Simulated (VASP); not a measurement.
All values below come from r2SCAN+rVV10, VASP's PBE PAW potentials (set 64) (plane waves; VASP 6.6.1). For the first row: Numerical set-up: 520 eV cut-off, 13×13×9 Γ-centred mesh, first-order Methfessel-Paxton smearing of 0.10 eV, potentials Ti_sv Al.

| system | energy (eV/atom) |
|---|---|
| TiAl (L1_0) | -10.1226 |
| Ti (hcp) | -12.6753 |
| Al (fcc) | -6.6778 |

The references are the elements' solids at the same level; no temperature or zero-point terms are added.

Q: What is the formation energy per atom of TiAl?

A: The references average (1×(-12.6753) + 1×(-6.6778))/2 = -9.6766 eV, so the formation energy is -10.1226 − (-9.6766) = -0.446 eV/atom. Measured: -0.380 eV/atom (as given by Rajendra R. Zope et al., Physical review. B, Condensed matter (2003), arXiv:cond-mat/0306298).
